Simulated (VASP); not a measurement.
# VOs (Pm-3m) in VASP: further runs

Runs on VOs. Level: r2SCAN. Tasks: single point.

Everything below comes from runs of VASP 6.6.1. Logs are shortened: lines on timing, memory, paths and dates and some standing lists are left out, and cuts for length are marked.

### 1 The cell of the first run

It takes space group Pm-3m (No. 221, cubic). Conventional cell: a = 3.043 Å, b = 3.043 Å, c = 3.043 Å, α = 90.00°, β = 90.00°, γ = 90.00°. Within 3.5 Å of V (site symmetry m-3m) lie 8 Os at 2.64 Å and 6 V at 3.04 Å. Os (site symmetry m-3m) has 8 V at 2.64 Å and 6 Os at 3.04 Å within 3.5 Å.

### 2 Single point, r2SCAN, collinear spin, ferromagnetic start

File POSCAR:

```
VOs
1.0
    3.0431531140      0.0000000000      0.0000000000
    0.0000000000      3.0431531140      0.0000000000
    0.0000000000      0.0000000000      3.0431531140
V Os
1 1
Direct
    0.0000000000      0.0000000000      0.0000000000
    0.5000000000      0.5000000000      0.5000000000
```

File INCAR.step1:

```
SYSTEM = VOs
  PREC = Accurate
  ENCUT = 520
  ISMEAR = -1
  SIGMA = 0.1
  LREAL = .FALSE.
  LASPH = .TRUE.
  NELM = 150
  ISPIN = 2
  MAGMOM = 1.5 0
  LMAXMIX = 4
  NBANDS = 22
  GGA = PE
  ALGO = Normal
  EDIFF = 1E-4
  LWAVE = .TRUE.
  LCHARG = .FALSE.
```

File INCAR.step2:

```
SYSTEM = VOs
  PREC = Accurate
  ENCUT = 520
  EDIFF = 1E-6
  ISMEAR = -1
  SIGMA = 0.1
  LREAL = .FALSE.
  LASPH = .TRUE.
  NELM = 150
  ALGO = Normal
  ISIF = 2
  LWAVE = .FALSE.
  LCHARG = .FALSE.
  ISPIN = 2
  MAGMOM = 1.5 0
  LORBIT = 11
  LMAXMIX = 4
  METAGGA = R2SCAN
  LMIXTAU = .TRUE.
  NBANDS = 22
  ISTART = 1
```

File KPOINTS:

```
Automatic mesh
0
G
  10 10 10
  0 0 0
```

Potentials or basis: VASP PAW PBE potentials, release 64 (V_sv, Os).

Command:

```console
$ cat potpaw_PBE.64/V_sv/POTCAR potpaw_PBE.64/Os/POTCAR > POTCAR
$ cp INCAR.step1 INCAR
$ mpirun -np 1 vasp_std > vasp.out
$ cp INCAR.step2 INCAR
$ mpirun -np 1 vasp_std > vasp.out
```

OUTCAR:

```text
SYSTEM = VOs
   PREC = Accurate
   ENCUT = 520
   EDIFF = 1E-6
   ISMEAR = -1
   LREAL = .FALSE.
   LASPH = .TRUE.
   NELM = 150
   ISIF = 2
   ISPIN = 2
   LORBIT = 11
   METAGGA = R2SCAN
   ISTART = 1

 ion  position               nearest neighbor table
   1  0.000  0.000  0.000-   2 2.64   2 2.64   2 2.64   2 2.64   2 2.64   2 2.64   2 2.64   2 2.64

   2  0.500  0.500  0.500-   1 2.64   1 2.64   1 2.64   1 2.64   1 2.64   1 2.64   1 2.64   1 2.64

  LATTYP: Found a simple cubic cell.
 ALAT       =     3.0431531140

  Lattice vectors:

 A1 = (   3.0431531140,   0.0000000000,   0.0000000000)
 A2 = (   0.0000000000,   3.0431531140,   0.0000000000)
 A3 = (   0.0000000000,   0.0000000000,   3.0431531140)

Analysis of symmetry for initial positions (statically):
=====================================================================
 Subroutine PRICEL returns:
 Original cell was already a primitive cell.

 Routine SETGRP: Setting up the symmetry group for a
 simple cubic supercell.

 Subroutine GETGRP returns: Found 48 space group operations
 (whereof 48 operations were pure point group operations)
 out of a pool of 48 trial point group operations.

The static configuration has the point symmetry O_h .

Analysis of symmetry for dynamics (positions and initial velocities):
=====================================================================
 Subroutine PRICEL returns:
 Original cell was already a primitive cell.

 Routine SETGRP: Setting up the symmetry group for a
 simple cubic supercell.

 Subroutine GETGRP returns: Found 48 space group operations
 (whereof 48 operations were pure point group operations)
 out of a pool of 48 trial point group operations.

The dynamic configuration has the point symmetry O_h .

Analysis of structural, dynamic, and magnetic symmetry:
=====================================================================
 Subroutine PRICEL returns:
 Original cell was already a primitive cell.

 Routine SETGRP: Setting up the symmetry group for a
 simple cubic supercell.

 Subroutine GETGRP returns: Found 48 space group operations
 (whereof 48 operations were pure point group operations)
 out of a pool of 48 trial point group operations.

The overall configuration has the point symmetry O_h .

 Subroutine INISYM returns: Found 48 space group operations
 (whereof 48 operations are pure point group operations),
 and found     1 'primitive' translations

----------------------------------------------------------------------------------------

                                     Primitive cell

  volume of cell :      28.1820

  direct lattice vectors                    reciprocal lattice vectors
     3.043153114  0.000000000  0.000000000     0.328606535  0.000000000  0.000000000
     0.000000000  3.043153114  0.000000000     0.000000000  0.328606535  0.000000000
     0.000000000  0.000000000  3.043153114     0.000000000  0.000000000  0.328606535

  length of vectors
     3.043153114  3.043153114  3.043153114     0.328606535  0.328606535  0.328606535

  position of ions in fractional coordinates (direct lattice)
     0.000000000  0.000000000  0.000000000
     0.500000000  0.500000000  0.500000000

  ion indices of the primitive-cell ions
   primitive index   ion index
                 1           1
                 2           2

----------------------------------------------------------------------------------------

 KPOINTS: Automatic mesh

Automatic generation of k-mesh.
 Grid dimensions read from file:
 generate k-points for:   10   10   10

 Generating k-lattice:

  Cartesian coordinates                     Fractional coordinates (reciprocal lattice)
     0.032860653  0.000000000  0.000000000     0.100000000  0.000000000  0.000000000
     0.000000000  0.032860653  0.000000000     0.000000000  0.100000000  0.000000000
     0.000000000  0.000000000  0.032860653     0.000000000  0.000000000  0.100000000

  Length of vectors
     0.032860653  0.032860653  0.032860653

  Shift w.r.t. Gamma in fractional coordinates (k-lattice)
     0.000000000  0.000000000  0.000000000

 Subroutine IBZKPT returns following result:
 ===========================================

 Found     56 irreducible k-points:

 Following reciprocal coordinates:
            Coordinates               Weight
  0.000000  0.000000  0.000000      1.000000
  0.100000  0.000000  0.000000      6.000000
  0.200000  0.000000  0.000000      6.000000
  0.300000  0.000000  0.000000      6.000000
  0.400000  0.000000  0.000000      6.000000
  0.500000  0.000000  0.000000      3.000000
[... 16 lines left out ...]
  0.200000  0.100000  0.100000     24.000000
  0.300000  0.100000  0.100000     24.000000
 [... further k-points ...]
   k-points           NKPTS =     56   k-points in BZ     NKDIM =     56   number of bands    NBANDS=     22
   number of dos      NEDOS =    301   number of ions     NIONS =      2
   total plane-waves  NPLWV =  13824
   dimension x,y,z NGX =    24 NGY =   24 NGZ =   24
[... 27 lines left out ...]
   EMIN   =  10.00;   EMAX   =-10.00  energy-range for DOS
   EFERMI =   0.00;   METHOD = LEGACY
   ISMEAR =    -1;   SIGMA  =   0.10  broadening in eV -4-tet -1-fermi 0-gaus
   EFERMI_NEDOS =   21; number of points for ismear=-14 and -15
   IALGO  =     38    algorithm
   IMIX   =      4    mixing-type and parameters
     AMIX     =   0.40;   BMIX     =  1.00
     AMIX_MAG =   1.60;   BMIX_MAG =  1.00
  volume/ion in A,a.u.               =      14.09        95.09
  Fermi-wavevector in a.u.,A,eV,Ry     =   1.484194  2.804721 29.971363  2.202833
  Thomas-Fermi vector in A             =   2.597762
   LORBIT       =     11    0 simple, 1 ext, 2 COOP (PROOUT), +10 PAW based schemes
   METAGGA = R2SCAN    functional components
   LHFCALC =     F    Hartree Fock is set to
   AEXX    =    0.0000 exact exchange contribution
   IVDW    =     0    specifies the selected vdW correction
   LEPSILON=     F    determine dielectric tensor
   LRPA    =     F    only Hartree local field effects (RPA)
 spin polarized calculation
  energy-cutoff  :      520.00
  volume of cell :       28.18
 maximum number of plane-waves:       772
 NGX is ok and might be reduce to    24
   NGX = 11   NGY = 11   NGZ = 11

 number of electron      20.9999996 magnetization      -0.0022561

 number of electron      20.9999996 magnetization       0.0001964

 Free energy of the ion-electron system (eV)
  ---------------------------------------------------
  ext. energy  EPLUGINS =         0.00000000
  ---------------------------------------------------
  free energy    TOTEN  =       -67.77562900 eV

  energy without entropy =      -67.68946235  energy(sigma->0) =      -67.73254567

 E-fermi :   9.7178     XC(G=0): -14.5954

 val. band max:        9.6851487286   @ k =   0.4000   0.2000   0.0000
 cond. band min:       9.7552320439   @ k =   0.4000   0.2000   0.1000
 fundamental gap:      0.0700833152
 Fermi energy:         9.7178115772

 spin component 1

 k-point     1 :       0.0000    0.0000    0.0000
  band No.  band energies     occupation
      1     -57.8534      1.00000
      2     -30.4845      1.00000
      3     -30.4845      1.00000
      4     -30.4845      1.00000
      5      -0.1483      1.00000
      6       3.5800      1.00000
[... 14 lines left out ...]
     21      28.2364      0.00000
     22      28.4319      0.00000
[... 552 lines left out ...]
  band No.  band energies     occupation
      1     -57.8402      1.00000
      2     -30.5872      1.00000
      3     -30.4948      1.00000
      4     -30.4942      1.00000
      5       2.0171      1.00000
      6       4.7063      1.00000
[... 14 lines left out ...]
     21      28.7263      0.00000
     22      30.4659      0.00000

 [... further k-points ...]

 spin component 2

 k-point     1 :       0.0000    0.0000    0.0000
  band No.  band energies     occupation
      1     -57.8531      1.00000
      2     -30.4843      1.00000
      3     -30.4842      1.00000
      4     -30.4842      1.00000
      5      -0.1483      1.00000
      6       3.5801      1.00000
[... 14 lines left out ...]
     21      28.2365      0.00000
     22      28.4318      0.00000
[... 552 lines left out ...]
  band No.  band energies     occupation
      1     -57.8399      1.00000
      2     -30.5870      1.00000
      3     -30.4945      1.00000
      4     -30.4940      1.00000
      5       2.0171      1.00000
      6       4.7063      1.00000
[... 14 lines left out ...]
     21      28.7263      0.00000
     22      30.4659      0.00000

 [... further k-points ...]

------------------------ aborting loop because EDIFF is reached ----------------------------------------

  FORCE on cell =-STRESS in cart. coord.  units (eV):
  Direction    XX          YY          ZZ          XY          YZ          ZX
  --------------------------------------------------------------------------------------
  -------------------------------------------------------------------------------------
  Total       -1.8570159     -1.8570159     -1.8570159      0.0000000      0.0000000     -0.0000000
  in kB     -105.5734675   -105.5734675   -105.5734675      0.0000000      0.0000000     -0.0000000
  external PRESSURE =    -105.5734675 kB  Pullay stress =       0.0000000 kB

 VOLUME and BASIS-vectors are now :
 -----------------------------------------------------------------------------
  energy-cutoff  :      520.00
  volume of cell :       28.18
      direct lattice vectors                 reciprocal lattice vectors
     3.043153114  0.000000000  0.000000000     0.328606535  0.000000000  0.000000000
     0.000000000  3.043153114  0.000000000     0.000000000  0.328606535  0.000000000
     0.000000000  0.000000000  3.043153114     0.000000000  0.000000000  0.328606535

 POSITION                                       TOTAL-FORCE (eV/Angst)
 -----------------------------------------------------------------------------------
      0.00000      0.00000      0.00000         0.000000      0.000000      0.000000
      1.52158      1.52158      1.52158         0.000000      0.000000      0.000000
 -----------------------------------------------------------------------------------
    total drift:                                0.000000      0.000000      0.000000

  FREE ENERGIE OF THE ION-ELECTRON SYSTEM (eV)
  ---------------------------------------------------
  free  energy   TOTEN  =       -67.7756289952 eV

  energy  without entropy=      -67.6894623486  energy(sigma->0) =      -67.73254567

 total charge

# of ion       s       p       d       tot
------------------------------------------
    1        2.302   6.276   2.954  11.532
    2        0.665   0.675   6.005   7.345
--------------------------------------------------
tot          2.967   6.951   8.958  18.877

 magnetization (x)

# of ion       s       p       d       tot
------------------------------------------
    1        0.000   0.000   0.000   0.000
    2        0.000   0.000   0.000   0.000
--------------------------------------------------
tot          0.000   0.000   0.000   0.000
```

Run time: 5.1 min. Hardware: 1 thread of Intel Xeon 8259CL, shared host; peak memory 0.2 GiB.

Results:

- Free energy: -67.7756 eV
- Pressure: -10.6 GPa
- Net moment: 0.00 μB per cell
- Valence electrons inside the program's atomic spheres: V 11.53; Os 7.34

Levels at points of the mesh, in eV from the Fermi level:
Spin up:
```tsv
k point	band 8	band 9	band 10	band 11	band 12	band 13
(0.00, 0.00, 0.00)	-2.18	-2.18	-2.18	0.95	0.95	2.45
(0.50, 0.00, 0.00)	-2.46	-2.46	-1.77	-0.70	-0.54	-0.54
(0.50, 0.50, 0.00)	-4.09	0.07	0.07	0.45	0.92	1.06
(0.50, 0.50, 0.50)	-2.49	-2.49	-2.49	1.05	1.05	1.67
```
Spin down:
| k point | band 6 | band 7 | band 8 | band 9 | band 10 | band 11 | band 12 | band 13 | band 14 | band 15 |
| --- | --- | --- | --- | --- | --- | --- | --- | --- | --- | --- |
| (0.00, 0.00, 0.00) | -6.14 | -6.14 | -2.18 | -2.18 | -2.18 | 0.95 | 0.95 | 2.45 | 2.45 | 2.45 |
| (0.50, 0.00, 0.00) | -4.41 | -4.37 | -2.46 | -2.46 | -1.77 | -0.70 | -0.54 | -0.54 | 0.56 | 1.73 |
| (0.50, 0.50, 0.00) | -6.43 | -4.09 | -4.09 | 0.07 | 0.07 | 0.45 | 0.92 | 1.06 | 1.61 | 2.99 |
| (0.50, 0.50, 0.50) | -4.83 | -4.83 | -2.49 | -2.49 | -2.49 | 1.05 | 1.05 | 1.67 | 1.67 | 7.29 |

Caveat: the cell stands under tension; the moments typed at the start vanished in this run; the PAW data sets were made with another functional, which shifts forces and pressure a little; spin-orbit coupling is left out, which moves the levels of the heavy elements.

### 3 Single point, r2SCAN, collinear spin, ferromagnetic start

This run uses another cell than the first one, of 14.46 Å³/atom.

File POSCAR:

```
VOs
1.0
    3.0692758777      0.0000000000      0.0000000000
    0.0000000000      3.0692758777      0.0000000000
    0.0000000000      0.0000000000      3.0692758777
V Os
1 1
Direct
    0.0000000000      0.0000000000      0.0000000000
    0.5000000000      0.5000000000      0.5000000000
```

File INCAR.step1:

```
SYSTEM = VOs
ALGO = Normal
EDIFF = 1E-4
ENCUT = 520
GGA = PE
ISMEAR = -1
ISPIN = 2
LASPH = .TRUE.
LCHARG = .FALSE.
LMAXMIX = 4
LREAL = .FALSE.
LWAVE = .TRUE.
MAGMOM = 1.5 0
NBANDS = 22
NELM = 150
PREC = Accurate
SIGMA = 0.1
```

File INCAR.step2:

```
SYSTEM = VOs
ALGO = Normal
EDIFF = 1E-6
ENCUT = 520
ISIF = 2
ISMEAR = -1
ISPIN = 2
ISTART = 1
LASPH = .TRUE.
LCHARG = .FALSE.
LMAXMIX = 4
LMIXTAU = .TRUE.
LORBIT = 11
LREAL = .FALSE.
LWAVE = .FALSE.
MAGMOM = 1.5 0
METAGGA = R2SCAN
NBANDS = 22
NELM = 150
PREC = Accurate
SIGMA = 0.1
```

File KPOINTS:

```
k-points
0
G
  10 10 10
  0 0 0
```

Potentials or basis: VASP PAW PBE potentials, release 64 (V_sv, Os).

Command:

```console
$ cat potpaw_PBE.64/V_sv/POTCAR potpaw_PBE.64/Os/POTCAR > POTCAR
$ cp INCAR.step1 INCAR
$ mpirun -np 1 vasp_std > vasp.out
$ cp INCAR.step2 INCAR
$ mpirun -np 1 vasp_std > vasp.out
```

Wall time 4.8 min (1 thread of Intel Xeon 8259CL, shared host); peak memory 0.2 GiB.

It converged, with:

* Free energy: -67.7128 eV
* Pressure: -16.9 GPa
* Net moment: 0.00 μB per cell
* Valence electrons inside the program's atomic spheres: V 11.48; Os 7.28

Levels at points of the mesh, in eV from the Fermi level:
Spin up:
```
           k point  band 8  band 9  band 10  band 11  band 12  band 13
(0.00, 0.00, 0.00)   -2.12   -2.12    -2.12     0.92     0.92     2.35
(0.50, 0.00, 0.00)   -2.39   -2.39    -1.68    -0.70    -0.52    -0.52
(0.50, 0.50, 0.00)   -3.96    0.04     0.04     0.42     0.87     1.03
(0.50, 0.50, 0.50)   -2.42   -2.42    -2.42     0.99     0.99     1.62
```
Spin down:
| k point | band 8 | band 9 | band 10 | band 11 | band 12 | band 13 |
| --- | --- | --- | --- | --- | --- | --- |
| (0.00, 0.00, 0.00) | -2.12 | -2.12 | -2.12 | 0.92 | 0.92 | 2.35 |
| (0.50, 0.00, 0.00) | -2.39 | -2.39 | -1.67 | -0.70 | -0.52 | -0.52 |
| (0.50, 0.50, 0.00) | -3.96 | 0.04 | 0.04 | 0.42 | 0.87 | 1.03 |
| (0.50, 0.50, 0.50) | -2.42 | -2.42 | -2.42 | 0.99 | 0.99 | 1.62 |

Caveat: the cell stands under tension; the moments typed at the start vanished in this run; the PAW data sets were made with another functional, which shifts forces and pressure a little; spin-orbit coupling is left out, which moves the levels of the heavy elements.

### 4 Single point, r2SCAN, collinear spin, ferromagnetic start

This run uses another cell than the first one, of 14.82 Å³/atom.

File POSCAR:

```
VOs
1.0
    3.0949613888      0.0000000000      0.0000000000
    0.0000000000      3.0949613888      0.0000000000
    0.0000000000      0.0000000000      3.0949613888
V Os
1 1
Direct
    0.0000000000      0.0000000000      0.0000000000
    0.5000000000      0.5000000000      0.5000000000
```

File INCAR.step1:

```
PREC = Accurate
ENCUT = 520
ISMEAR = -1
SIGMA = 0.1
LREAL = False
LASPH = True
NELM = 150
ISPIN = 2
MAGMOM = 1.5 0
LMAXMIX = 4
NBANDS = 22
GGA = PE
ALGO = Normal
EDIFF = 1E-4
LWAVE = True
LCHARG = False
```

File INCAR.step2:

```
PREC = Accurate
ENCUT = 520
EDIFF = 1E-6
ISMEAR = -1
SIGMA = 0.1
LREAL = False
LASPH = True
NELM = 150
ALGO = Normal
ISIF = 2
LWAVE = False
LCHARG = False
ISPIN = 2
MAGMOM = 1.5 0
LORBIT = 11
LMAXMIX = 4
METAGGA = R2SCAN
LMIXTAU = True
NBANDS = 22
ISTART = 1
```

File KPOINTS:

```
Automatic mesh
0
Gamma
  10 10 10
```

Command:

```console
$ cat potpaw_PBE.64/V_sv/POTCAR potpaw_PBE.64/Os/POTCAR > POTCAR
$ cp INCAR.step1 INCAR
$ mpirun -np 1 vasp_std > vasp.out
$ cp INCAR.step2 INCAR
$ mpirun -np 1 vasp_std > vasp.out
```

It took 6.1 min on 1 thread of Intel Xeon 8259CL, shared host; peak memory 0.2 GiB.

The run converged. Its results:

```yaml
Free_energy: -67.6230 eV
Pressure: -22.4 GPa
Net_moment: 0.00 μB per cell
Valence_electrons_inside_the_program's_atomic_spheres: V 11.43; Os 7.21
```

Levels at points of the mesh, in eV from the Fermi level:
Spin up:
| k point | band 6 | band 7 | band 8 | band 9 | band 10 | band 11 | band 12 | band 13 | band 14 | band 15 |
| --- | --- | --- | --- | --- | --- | --- | --- | --- | --- | --- |
| (0.00, 0.00, 0.00) | -5.71 | -5.71 | -2.06 | -2.06 | -2.06 | 0.90 | 0.90 | 2.26 | 2.26 | 2.26 |
| (0.50, 0.00, 0.00) | -4.27 | -4.05 | -2.33 | -2.33 | -1.58 | -0.69 | -0.50 | -0.50 | 0.52 | 1.55 |
| (0.50, 0.50, 0.00) | -6.06 | -3.83 | -3.83 | 0.02 | 0.02 | 0.40 | 0.83 | 0.99 | 1.51 | 2.75 |
| (0.50, 0.50, 0.50) | -4.57 | -4.57 | -2.35 | -2.35 | -2.35 | 0.94 | 0.94 | 1.57 | 1.57 | 6.77 |
Spin down:
```tsv
k point	band 6	band 7	band 8	band 9	band 10	band 11	band 12	band 13	band 14	band 15
(0.00, 0.00, 0.00)	-5.71	-5.71	-2.06	-2.06	-2.06	0.90	0.90	2.26	2.26	2.26
(0.50, 0.00, 0.00)	-4.27	-4.05	-2.33	-2.33	-1.58	-0.69	-0.50	-0.50	0.52	1.55
(0.50, 0.50, 0.00)	-6.06	-3.83	-3.83	0.02	0.02	0.40	0.83	0.99	1.51	2.75
(0.50, 0.50, 0.50)	-4.57	-4.57	-2.36	-2.36	-2.36	0.94	0.94	1.57	1.57	6.77
```

Caveat: the cell stands under tension; the moments typed at the start vanished in this run; the PAW data sets were made with another functional, which shifts forces and pressure a little; spin-orbit coupling is left out, which moves the levels of the heavy elements.

### 5 The runs side by side

```csv
cell,gap on the mesh (eV),pressure (GPa),moment (μB)
"a = 3.043 Å, 2 atoms",none,-10.6,0.00
"a = 3.069 Å, 2 atoms",none,-16.9,0.00
"a = 3.095 Å, 2 atoms",none,-22.4,0.00
```

Alike in all rows: task single point; level r2SCAN; potentials or basis VASP PAW PBE potentials, release 64 (V_sv, Os); spin collinear, ferromagnetic start; k mesh 10 × 10 × 10; cutoff (eV) 520; smearing fermi-dirac 0.1 eV.

Caveats: the cell stands under tension; the moments typed at the start vanished in this run; the PAW data sets were made with another functional, which shifts forces and pressure a little; spin-orbit coupling is left out, which moves the levels of the heavy elements.

Absolute energies hang on the potentials; compare differences alone.

The gap in the log of VASP goes by the Fermi energy; the results here count the filled bands.